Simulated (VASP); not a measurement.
# Li3Zn (P1) in VASP: a series of runs, part 2 of 2

VASP 6.6.1.

## Step 4: Single point, r2SCAN

This run uses another cell than the first one, of 15.95 Å³/atom.

The input, POSCAR:

```
Li3Zn
1.0
    0.0000000000      6.3432180000      6.3432180000
    3.1716090000      0.0000000000      3.1716090000
    3.1716090000      3.1716090000      0.0000000000
Li Zn
6 2
Direct
    0.1248510614      0.2510648381      0.2509157024
    0.3738867244      0.7479938416      0.7520747356
    0.2520541624      0.4984140542      0.4998010474
    0.6236238452      0.2467145225      0.2538601070
    0.8759218901      0.7478372965      0.7520739473
    0.7494740052      0.5033189778      0.4992699289
    0.0002330836     -0.0008319121     -0.0005881873
    0.4998801870      0.0012082196     -0.0004029500
```

The input, INCAR.step1:

```
SYSTEM = Li3Zn
ALGO = Normal ; EDIFF = 1E-5
ENCUT = 720 ; GGA = PE
GGA_COMPAT = .False. ; ISMEAR = 0
LASPH = .True. ; LCHARG = .False.
LREAL = .False. ; LWAVE = .True.
NBANDS = 31 ; NELM = 120
PREC = Accurate ; SIGMA = 0.1
```

The input, INCAR.step2:

```
SYSTEM = Li3Zn
ALGO = Normal ; EDIFF = 1E-6
ENCUT = 720 ; GGA_COMPAT = .False.
ISIF = 2 ; ISMEAR = 0
ISTART = 1 ; LASPH = .True.
LCHARG = .True. ; LELF = .True.
LMIXTAU = .True. ; LREAL = .False.
LVHAR = .True. ; LWAVE = .False.
METAGGA = R2SCAN ; NBANDS = 31
NELM = 120 ; PREC = Accurate
SIGMA = 0.1
```

The input, KPOINTS:

```
k-points
0
Gamma
  2 2 2
  0 0 0
```

Potentials or basis: VASP PAW PBE potentials, release 64 (Li_sv, Zn).

The run is started by

```console
cat potpaw_PBE.64/Li_sv/POTCAR potpaw_PBE.64/Zn/POTCAR > POTCAR
cp INCAR.step1 INCAR
mpirun -np 1 vasp_std > vasp.out
cp INCAR.step2 INCAR
mpirun -np 1 vasp_std > vasp.out
```

OUTCAR:

```text
SYSTEM = Li3Zn
   EDIFF = 1E-6
   ENCUT = 720
   ISIF = 2
   ISMEAR = 0
   ISTART = 1
   LASPH = .True.
   LREAL = .False.
   METAGGA = R2SCAN
   NELM = 120
   PREC = Accurate

 ion  position               nearest neighbor table
   1  0.125  0.251  0.251-   7 2.74   7 2.74   8 2.75   7 2.76
   2  0.374  0.748  0.752-   8 2.73   7 2.74   8 2.76   8 2.76
   3  0.252  0.498  0.500-
   4  0.624  0.247  0.254-   8 2.73   8 2.74   7 2.76   8 2.76
   5  0.876  0.748  0.752-   7 2.74   7 2.74   8 2.75   7 2.76
   6  0.749  0.503  0.499-
   7  0.000  0.999  0.999-   5 2.74   2 2.74   1 2.74   1 2.74   5 2.74   1 2.76   5 2.76   4 2.76

   8  0.500  0.001  1.000-   4 2.73   2 2.73   4 2.74   1 2.75   5 2.75   2 2.76   2 2.76   4 2.76

  LATTYP: Found a trigonal (rhomboedric) cell.
 ALAT       =     7.7688237136
 COS(alpha) =     0.8333333333

  Lattice vectors:

 A1 = (   3.1716090000,  -3.1716090000,  -6.3432180000)
 A2 = (   6.3432180000,  -3.1716090000,  -3.1716090000)
 A3 = (   3.1716090000,  -6.3432180000,  -3.1716090000)

Analysis of symmetry for initial positions (statically):
=====================================================================
 Subroutine PRICEL returns:
 Original cell was already a primitive cell.

 Routine SETGRP: Setting up the symmetry group for a
 trigonal (rhombohedral) supercell.

 Subroutine GETGRP returns: Found  1 space group operations
 (whereof  1 operations were pure point group operations)
 out of a pool of 12 trial point group operations.

The static configuration has the point symmetry C_1 .

Analysis of symmetry for dynamics (positions and initial velocities):
=====================================================================
 Subroutine PRICEL returns:
 Original cell was already a primitive cell.

 Routine SETGRP: Setting up the symmetry group for a
[... 124 lines left out ...]
  Thomas-Fermi vector in A             =   2.266991
   LORBIT       =      0    0 simple, 1 ext, 2 COOP (PROOUT), +10 PAW based schemes
   METAGGA = R2SCAN    functional components
   LHFCALC =     F    Hartree Fock is set to
   AEXX    =    0.0000 exact exchange contribution
   IVDW    =     0    specifies the selected vdW correction
   LEPSILON=     F    determine dielectric tensor
   LRPA    =     F    only Hartree local field effects (RPA)
 non-spin polarized calculation
 Gauss-broadening in eV      SIGMA  =   0.10
  energy-cutoff  :      720.00
  volume of cell :      127.61
 maximum number of plane-waves:      5596
 NGX is ok and might be reduce to    80
   NGX = 39   NGY = 19   NGZ = 19

 number of electron      41.9999988 magnetization

 Free energy of the ion-electron system (eV)
  ---------------------------------------------------
  ext. energy  EPLUGINS =         0.00000000
  ---------------------------------------------------
  free energy    TOTEN  =       -33.30699735 eV

  energy without entropy =      -33.26405786  energy(sigma->0) =      -33.28552761

 E-fermi :   1.3904     XC(G=0):  -9.2109

 val. band max:        1.3835294518   @ k =   0.5000   0.5000   0.5000
 cond. band min:       1.3957973038   @ k =   0.5000   0.5000   0.5000
 fundamental gap:      0.0122678520
 Fermi energy:         1.3903550754

 k-point     1 :       0.0000    0.0000    0.0000
  band No.  band energies     occupation
      1     -46.5073      2.00000
      2     -46.5014      2.00000
      3     -46.0333      2.00000
      4     -46.0257      2.00000
      5     -46.0253      2.00000
      6     -46.0170      2.00000
[... 261 lines left out ...]
     30       8.1219      0.00000
     31       9.6668      0.00000

------------------------ aborting loop because EDIFF is reached ----------------------------------------

  FORCE on cell =-STRESS in cart. coord.  units (eV):
  Direction    XX          YY          ZZ          XY          YZ          ZX
  --------------------------------------------------------------------------------------
  -------------------------------------------------------------------------------------
  Total       -0.4776644     -0.4634091     -0.4565513     -2.4295741      2.4284960     -2.4214184
  in kB       -5.9970071     -5.8180330     -5.7319352    -30.5029479     30.4894132    -30.4005543
  external PRESSURE =      -5.8489918 kB  Pullay stress =       0.0000000 kB

 VOLUME and BASIS-vectors are now :
 -----------------------------------------------------------------------------
  energy-cutoff  :      720.00
  volume of cell :      127.61
      direct lattice vectors                 reciprocal lattice vectors
     0.000000000  6.343218000  6.343218000    -0.078824344  0.078824344  0.078824344
     3.171609000  0.000000000  3.171609000     0.157648689 -0.157648689  0.157648689
     3.171609000  3.171609000  0.000000000     0.157648689  0.157648689 -0.157648689

 POSITION                                       TOTAL-FORCE (eV/Angst)
 -----------------------------------------------------------------------------------
      1.59209      1.58776      1.58824        -0.032510      0.038044      0.054849
      4.75763      4.75693      4.74399         0.056825     -0.056157     -0.047988
      3.16595      3.18401      3.17961         0.007626     -0.027687     -0.024990
      1.58763      4.76093      4.73826        -0.051748      0.035787      0.085354
      4.75713      7.94145      7.92801         0.033393     -0.023939     -0.010974
      3.17982      6.33757      6.35041        -0.019014      0.015104     -0.041690
      6.33871      3.17122      3.17045         0.013432      0.001117     -0.013717
      3.17416      6.34118      3.17468        -0.008003      0.017731     -0.000843
 -----------------------------------------------------------------------------------
    total drift:                                0.018196      0.018405     -0.094937

  FREE ENERGIE OF THE ION-ELECTRON SYSTEM (eV)
  ---------------------------------------------------
  free  energy   TOTEN  =       -33.3069973527 eV

  energy  without entropy=      -33.2640578616  energy(sigma->0) =      -33.28552761
```

It took 10 min on 1 thread of AMD EPYC 7R43 (Zen 3), shared host; peak memory 0.34 GiB.

What came out:

| Property | Result |
| --- | --- |
| Free energy | -33.3070 eV |
| Pressure | -0.6 GPa |
| Largest force | 0.106 eV/Å |
| Band gap on the k mesh | zero (bands 21 and 22 overlap by 2.76 eV) |

Forces in eV/Å, atoms in the order of the input:
```
Li  -0.033  0.038  0.055
Li   0.057 -0.056 -0.048
Li   0.008 -0.028 -0.025
Li  -0.052  0.036  0.085
Li   0.033 -0.024 -0.011
Li  -0.019  0.015 -0.042
Zn   0.013  0.001 -0.014
Zn  -0.008  0.018 -0.001
```

Caveat: the k points lie up to 0.82 Å⁻¹ apart, too coarse for converged energies and pressures of a metal; the PAW data sets were made with another functional, which shifts forces and pressure a little.

## Step 5: Summary

```tsv
cell	gap on the mesh (eV)	pressure (GPa)	largest force (eV/Å)
a = 8.960, b = 4.480, c = 4.480 Å, angles 60.0°, 8 atoms, atomic positions A	none	-0.4	0.22
a = 8.946, b = 4.473, c = 4.473 Å, angles 60.0°, 8 atoms, atomic positions B	none	-0.3	0.27
a = 8.971, b = 4.485, c = 4.485 Å, angles 60.0°, 8 atoms, atomic positions C	none	-0.6	0.11
```

Alike in all rows: task single point; level r2SCAN; potentials or basis VASP PAW PBE potentials, release 64 (Li_sv, Zn); no spin polarisation; k mesh 2 × 2 × 2; cutoff (eV) 720; smearing gaussian 0.1 eV.

Caveats: all runs use coarse meshes; the PAW data sets were made with another functional, which shifts forces and pressure a little.

Total energies depend on the potentials used, so only differences within one code and one set of settings carry meaning.
